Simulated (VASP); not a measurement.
# CdHClO (P6_3mc) in VASP: single point with PBEsol

Aim: the single point of CdHClO with PBEsol.

All numbers are computed with VASP 6.6.1; they aren't measurements. Logs are shortened: lines on timing, memory, paths and dates and some standing lists are left out, and cuts for length are marked.

## (1) The cell of the first run

It takes space group P6_3mc (No. 186, hexagonal). Conventional cell: a = 3.665 Å, b = 3.665 Å, c = 10.230 Å, α = 90.00°, β = 90.00°, γ = 120.00°. Within 3.0 Å of Cd (site symmetry 3m) lie 3 O at 2.27 Å and 3 Cl at 2.70 Å and 3 H at 2.75 Å. H (site symmetry 3m) has 1 O at 0.93 Å within 1.3 Å. Within 3.7 Å of Cl (site symmetry 3m) lie 3 H at 2.70 Å and 4 Cd at 2.70 to 3.43 Å and 6 O at 3.29 to 3.35 Å and 6 Cl at 3.66 Å. Within 1.3 Å of O (site symmetry 3m) lie 1 H at 0.93 Å.

## (2) Single point, PBEsol

Input file POSCAR:

```
CdHClO
1.0
    3.6648000000      0.0000000000      0.0000000000
   -1.8324000000      3.1738098998      0.0000000000
    0.0000000000      0.0000000000     10.2305000000
Cd H Cl O
2 2 2 2
Direct
    0.3333330000      0.6666670000      0.0079100000
    0.6666670000      0.3333330000      0.5079100000
    0.0000000000      0.0000000000      0.1800000000
    0.0000000000      0.0000000000      0.6800000000
    0.3333330000      0.6666670000      0.3433000000
    0.6666670000      0.3333330000      0.8433000000
    0.0000000000      0.0000000000      0.0892000000
    0.0000000000      0.0000000000      0.5892000000
```

Input file INCAR.step1:

```
PREC = Accurate
ENCUT = 520
EDIFF = 1E-6
ISMEAR = 0
SIGMA = 0.01
LREAL = F
LASPH = T
NELM = 120
ALGO = Normal
ISIF = 2
LWAVE = F
LCHARG = T
GGA = PS
NBANDS = 36
GGA_COMPAT = F
NEDOS = 2001
LORBIT = 11
```

Input file KPOINTS.step1:

```
regular mesh
0
Gamma
  5 5 2
```

Input file INCAR.step2:

```
PREC = Accurate
ENCUT = 520
EDIFF = 1E-6
ISMEAR = -5
SIGMA = 0.01
LREAL = F
LASPH = T
NELM = 120
ALGO = Normal
ISIF = 2
LWAVE = F
LCHARG = F
GGA = PS
LORBIT = 11
NBANDS = 36
NEDOS = 1001
ICHARG = 11
GGA_COMPAT = F
```

Input file KPOINTS.step2:

```
regular mesh
0
Gamma
  8 8 3
```

Potentials or basis: VASP PAW PBE potentials, release 64 (Cd, H, Cl, O).

On the command line:

```sh
cat potpaw_PBE.64/Cd/POTCAR potpaw_PBE.64/H/POTCAR potpaw_PBE.64/Cl/POTCAR potpaw_PBE.64/O/POTCAR > POTCAR
cp INCAR.step1 INCAR
cp KPOINTS.step1 KPOINTS
mpirun -np 1 vasp_std > vasp.out
cp INCAR.step2 INCAR
cp KPOINTS.step2 KPOINTS
mpirun -np 1 vasp_std > vasp.out
```

OUTCAR:

```text
PREC = Accurate
   ENCUT = 520
   EDIFF = 1E-6
   ISMEAR = -5
   LREAL = F
   LASPH = T
   NELM = 120
   ISIF = 2
   GGA = PS
   LORBIT = 11
   ICHARG = 11

 ion  position               nearest neighbor table
   1  0.333  0.667  0.008-   7 2.27   7 2.27   7 2.27   6 2.70   6 2.70   6 2.70
   2  0.667  0.333  0.508-   8 2.27   8 2.27   8 2.27   5 2.70   5 2.70   5 2.70
   3  0.000  0.000  0.180-   7 0.93
   4  0.000  0.000  0.680-   8 0.93
   5  0.333  0.667  0.343-   2 2.70   2 2.70   2 2.70
   6  0.667  0.333  0.843-   1 2.70   1 2.70   1 2.70
   7  0.000  0.000  0.089-   3 0.93   1 2.27   1 2.27   1 2.27
   8  0.000  0.000  0.589-   4 0.93   2 2.27   2 2.27   2 2.27

  LATTYP: Found a hexagonal cell.
 ALAT       =     3.6648000000
 C/A-ratio  =     2.7915575202

  Lattice vectors:

 A1 = (   3.6648000000,   0.0000000000,   0.0000000000)
 A2 = (  -1.8324000000,   3.1738098998,   0.0000000000)
 A3 = (   0.0000000000,   0.0000000000,  10.2305000000)

Analysis of symmetry for initial positions (statically):
=====================================================================
 Subroutine PRICEL returns:
 Original cell was already a primitive cell.

 Routine SETGRP: Setting up the symmetry group for a
 hexagonal supercell.

 Subroutine GETGRP returns: Found 12 space group operations
 (whereof  6 operations were pure point group operations)
 out of a pool of 24 trial point group operations.

The static configuration has the point symmetry C_3v.
 The point group associated with its full space group is C_6v.

Analysis of symmetry for dynamics (positions and initial velocities):
=====================================================================
 Subroutine PRICEL returns:
 Original cell was already a primitive cell.

 Routine SETGRP: Setting up the symmetry group for a
 hexagonal supercell.

 Subroutine GETGRP returns: Found 12 space group operations
 (whereof  6 operations were pure point group operations)
 out of a pool of 24 trial point group operations.

The dynamic configuration has the point symmetry C_3v.
 The point group associated with its full space group is C_6v.

 Subroutine INISYM returns: Found 12 space group operations
 (whereof  6 operations are pure point group operations),
 and found     1 'primitive' translations

----------------------------------------------------------------------------------------

                                     Primitive cell

  volume of cell :     118.9948

  direct lattice vectors                    reciprocal lattice vectors
     3.664800000  0.000000000  0.000000000     0.272866186  0.157539366  0.000000000
    -1.832400000  3.173809900  0.000000000     0.000000000  0.315078732  0.000000000
     0.000000000  0.000000000 10.230500000     0.000000000  0.000000000  0.097746933

  length of vectors
     3.664800000  3.664800000 10.230500000     0.315078732  0.315078732  0.097746933

  position of ions in fractional coordinates (direct lattice)
     0.333333000  0.666667000  0.007910000
     0.666667000  0.333333000  0.507910000
     0.000000000  0.000000000  0.180000000
     0.000000000  0.000000000  0.680000000
     0.333333000  0.666667000  0.343300000
     0.666667000  0.333333000  0.843300000
     0.000000000  0.000000000  0.089200000
     0.000000000  0.000000000  0.589200000

  ion indices of the primitive-cell ions
   primitive index   ion index
                 1           1
                 2           2
                 3           3
                 4           4
                 5           5
                 6           6
                 7           7
                 8           8

----------------------------------------------------------------------------------------

 KPOINTS: regular mesh

Automatic generation of k-mesh.
 Grid dimensions read from file:
 generate k-points for:    8    8    3

 Generating k-lattice:

  Cartesian coordinates                     Fractional coordinates (reciprocal lattice)
     0.034108273  0.019692421  0.000000000     0.125000000  0.000000000  0.000000000
     0.000000000  0.039384842  0.000000000     0.000000000  0.125000000  0.000000000
     0.000000000  0.000000000  0.032582311     0.000000000  0.000000000  0.333333333

  Length of vectors
     0.039384842  0.039384842  0.032582311

  Shift w.r.t. Gamma in fractional coordinates (k-lattice)
     0.000000000  0.000000000  0.000000000

 TETIRR: Found    172 inequivalent tetrahedra from     1152

 Subroutine IBZKPT returns following result:
 ===========================================

 Found     20 irreducible k-points:

 Following reciprocal coordinates:
            Coordinates               Weight
  0.000000  0.000000  0.000000      1.000000
  0.125000  0.000000  0.000000      6.000000
  0.250000  0.000000  0.000000      6.000000
  0.375000  0.000000  0.000000      6.000000
  0.500000  0.000000  0.000000      3.000000
  0.125000  0.125000  0.000000      6.000000
[... 12 lines left out ...]
  0.250000  0.250000  0.333333     12.000000
  0.375000  0.250000  0.333333     12.000000
   k-points           NKPTS =     20   k-points in BZ     NKDIM =     20   number of bands    NBANDS=     36
   number of dos      NEDOS =   1001   number of ions     NIONS =      8
   total plane-waves  NPLWV =  62720
   dimension x,y,z NGX =    28 NGY =   28 NGZ =   80
   dimension x,y,z NGXF=    56 NGYF=   56 NGZF=  160
   ions per type =               2   2   2   2
   NGX,Y,Z   is equivalent  to a cutoff of  12.70, 12.70, 13.00 a.u.
   NGXF,Y,Z  is equivalent  to a cutoff of  25.40, 25.40, 26.00 a.u.
 SYSTEM =  unknown system
   PREC   = accura    normal or accurate (medium, high low for compatibility)
   ISTART =      0    job   : 0-new  1-cont  2-samecut
   ICHARG =     11    charge: 1-file 2-atom 10-const
   ISPIN  =      1    spin polarized calculation?
   LNONCOLLINEAR =      F non collinear calculations
   LSORBIT =      F    spin-orbit coupling
   LASPH  =      T    aspherical Exc in radial PAW
   ENCUT  =  520.0 eV  38.22 Ry    6.18 a.u.   6.81  6.81 19.02*2*pi/ulx,y,z
   NELM   =    120;   NELMIN=  2; NELMDL=  0     # of ELM steps
   EDIFF  = 0.1E-05   stopping-criterion for ELM
   LREAL  =      F    real-space projection
   EDIFFG = 0.1E-04   stopping-criterion for IOM
   NSW    =      0    number of steps for IOM
   IBRION =     -1    ionic relax: 0-MD 1-quasi-New 2-CG
   NFREE  =      0    steps in history (QN), initial steepest desc. (CG)
   ISIF   =      2    stress and relaxation
   ISYM   =      2    0-nonsym 1-usesym 2-fastsym
   POTIM  = 0.5000    time-step for ionic-motion
   TEBEG  =    0.0;   TEEND  =   0.0 temperature during run
   PSTRESS=    0.0 pullay stress
   NELECT =      52.0000    total number of electrons
   NUPDOWN=      -1.0000    fix difference up-down
   EMIN   =  10.00;   EMAX   =-10.00  energy-range for DOS
   EFERMI =   0.00;   METHOD = LEGACY
   ISMEAR =    -5;   SIGMA  =   0.01  broadening in eV -4-tet -1-fermi 0-gaus
   EFERMI_NEDOS =   21; number of points for ismear=-14 and -15
   IALGO  =     38    algorithm
   IMIX   =      4    mixing-type and parameters
     AMIX     =   0.40;   BMIX     =  1.00
     AMIX_MAG =   1.60;   BMIX_MAG =  1.00
  volume/ion in A,a.u.               =      14.87       100.38
  Fermi-wavevector in a.u.,A,eV,Ry     =   1.242319  2.347643 20.998653  1.543357
  Thomas-Fermi vector in A             =   2.376679
   LORBIT       =     11    0 simple, 1 ext, 2 COOP (PROOUT), +10 PAW based schemes
   GGA     = PS    functional components
   LHFCALC =     F    Hartree Fock is set to
   AEXX    =    0.0000 exact exchange contribution
   IVDW    =     0    specifies the selected vdW correction
   LEPSILON=     F    determine dielectric tensor
   LRPA    =     F    only Hartree local field effects (RPA)
 non-spin polarized calculation
 Fermi weights with tetrahedron method with Bloechl corrections
  energy-cutoff  :      520.00
  volume of cell :      118.99
 maximum number of plane-waves:      3222
 NGX is ok and might be reduce to    28

 number of electron      51.9999999 magnetization

 Free energy of the ion-electron system (eV)
  ---------------------------------------------------
  ext. energy  EPLUGINS =         0.00000000
  ---------------------------------------------------
  free energy    TOTEN  =       -32.10407940 eV

  energy without entropy =      -32.10407940  energy(sigma->0) =      -32.10407940

 E-fermi :   0.0713     XC(G=0):  -9.7875

 val. band max:        0.0691103095   @ k =   0.0000   0.0000   0.0000
 cond. band min:       2.5339172336   @ k =   0.0000   0.0000   0.0000
 fundamental gap:      2.4648069241
 Fermi energy:         0.0713183068

 k-point     1 :       0.0000    0.0000    0.0000
  band No.  band energies     occupation
      1     -18.0383      2.00000
      2     -18.0161      2.00000
      3     -13.5253      2.00000
      4     -13.4436      2.00000
      5      -6.9286      2.00000
      6      -6.6376      2.00000
[... 28 lines left out ...]
     35      10.8816      0.00000
     36      10.9048      0.00000

 k-point     2 :       0.1250    0.0000    0.0000
  band No.  band energies     occupation
      1     -18.0195      2.00000
      2     -18.0003      2.00000
      3     -13.4667      2.00000
      4     -13.4012      2.00000
      5      -6.8406      2.00000
      6      -6.6229      2.00000
[... 28 lines left out ...]
     35      10.9930      0.00000
     36      11.1585      0.00000
[... 661 lines left out ...]
     35      10.1222      0.00000
     36      10.1636      0.00000

 k-point    20 :       0.3750    0.2500    0.3333
  band No.  band energies     occupation
      1     -17.9010      2.00000
      2     -17.8994      2.00000
      3     -13.0608      2.00000
      4     -13.0581      2.00000
      5      -6.4766      2.00000
      6      -6.4272      2.00000
[... 28 lines left out ...]
     35      10.2994      0.00000
     36      10.3909      0.00000

------------------------ aborting loop because EDIFF is reached ----------------------------------------

  FORCE on cell =-STRESS in cart. coord.  units (eV):
  Direction    XX          YY          ZZ          XY          YZ          ZX
  --------------------------------------------------------------------------------------
  -------------------------------------------------------------------------------------
  Total       -0.2688568     -0.2688568      5.3121045     -0.0000000     -0.0000000      0.0000000
  in kB       -3.6199579     -3.6199579     71.5235637     -0.0000000     -0.0000000      0.0000000
  external PRESSURE =      21.4278826 kB  Pullay stress =       0.0000000 kB

 VOLUME and BASIS-vectors are now :
 -----------------------------------------------------------------------------
  energy-cutoff  :      520.00
  volume of cell :      118.99
      direct lattice vectors                 reciprocal lattice vectors
     3.664800000  0.000000000  0.000000000     0.272866186  0.157539366  0.000000000
    -1.832400000  3.173809900  0.000000000     0.000000000  0.315078732  0.000000000
     0.000000000  0.000000000 10.230500000     0.000000000  0.000000000  0.097746933

 POSITION                                       TOTAL-FORCE (eV/Angst)
 -----------------------------------------------------------------------------------
     -0.00000      2.11587      0.08092         0.000000     -0.000000     -0.000868
      1.83240      1.05794      5.19617         0.000000     -0.000000     -0.000868
      0.00000      0.00000      1.84149         0.000000     -0.000000      3.032263
      0.00000      0.00000      6.95674         0.000000      0.000000      3.032263
     -0.00000      2.11587      3.51213        -0.000000      0.000000      0.073865
      1.83240      1.05794      8.62738         0.000000     -0.000000      0.073865
      0.00000      0.00000      0.91256        -0.000000      0.000000     -3.105260
      0.00000      0.00000      6.02781         0.000000     -0.000000     -3.105260
 -----------------------------------------------------------------------------------
    total drift:                               -0.003825      0.002208      0.000432

  FREE ENERGIE OF THE ION-ELECTRON SYSTEM (eV)
  ---------------------------------------------------
  free  energy   TOTEN  =       -32.1040793976 eV

  energy  without entropy=      -32.1040793976  energy(sigma->0) =      -32.10407940

 total charge

# of ion       s       p       d       tot
------------------------------------------
    1        0.318   0.248   9.636  10.202
    2        0.318   0.248   9.636  10.202
    3        0.660   0.165   0.000   0.825
    4        0.660   0.165   0.000   0.825
    5        1.591   3.499   0.000   5.090
    6        1.591   3.499   0.000   5.090
    7        1.557   3.548   0.000   5.105
    8        1.557   3.548   0.000   5.105
--------------------------------------------------
tot          8.252  14.920  19.273  42.445
```

Wall time 2.5 min (1 thread of Intel Xeon 8481C, shared host); peak memory 0.26 GiB.

Results:

```
Valence electrons inside the program's atomic spheres : Cd 10.20; H 0.82; Cl 5.09; O 5.11
```

Levels at points of the mesh, in eV from the valence-band top:
```tsv
k point	band 22	band 23	band 24	band 25	band 26	band 27	band 28	band 29	band 30	band 31
(0.00, 0.00, 0.00)	-0.68	-0.18	-0.18	0.00	0.00	2.46	4.62	5.88	6.41	10.47
(0.50, 0.00, 0.00)	-1.56	-1.22	-0.44	-0.44	-0.05	4.81	5.60	6.83	7.30	8.58
```

Caveat: the PAW data sets were made with another functional, which shifts forces and pressure a little.
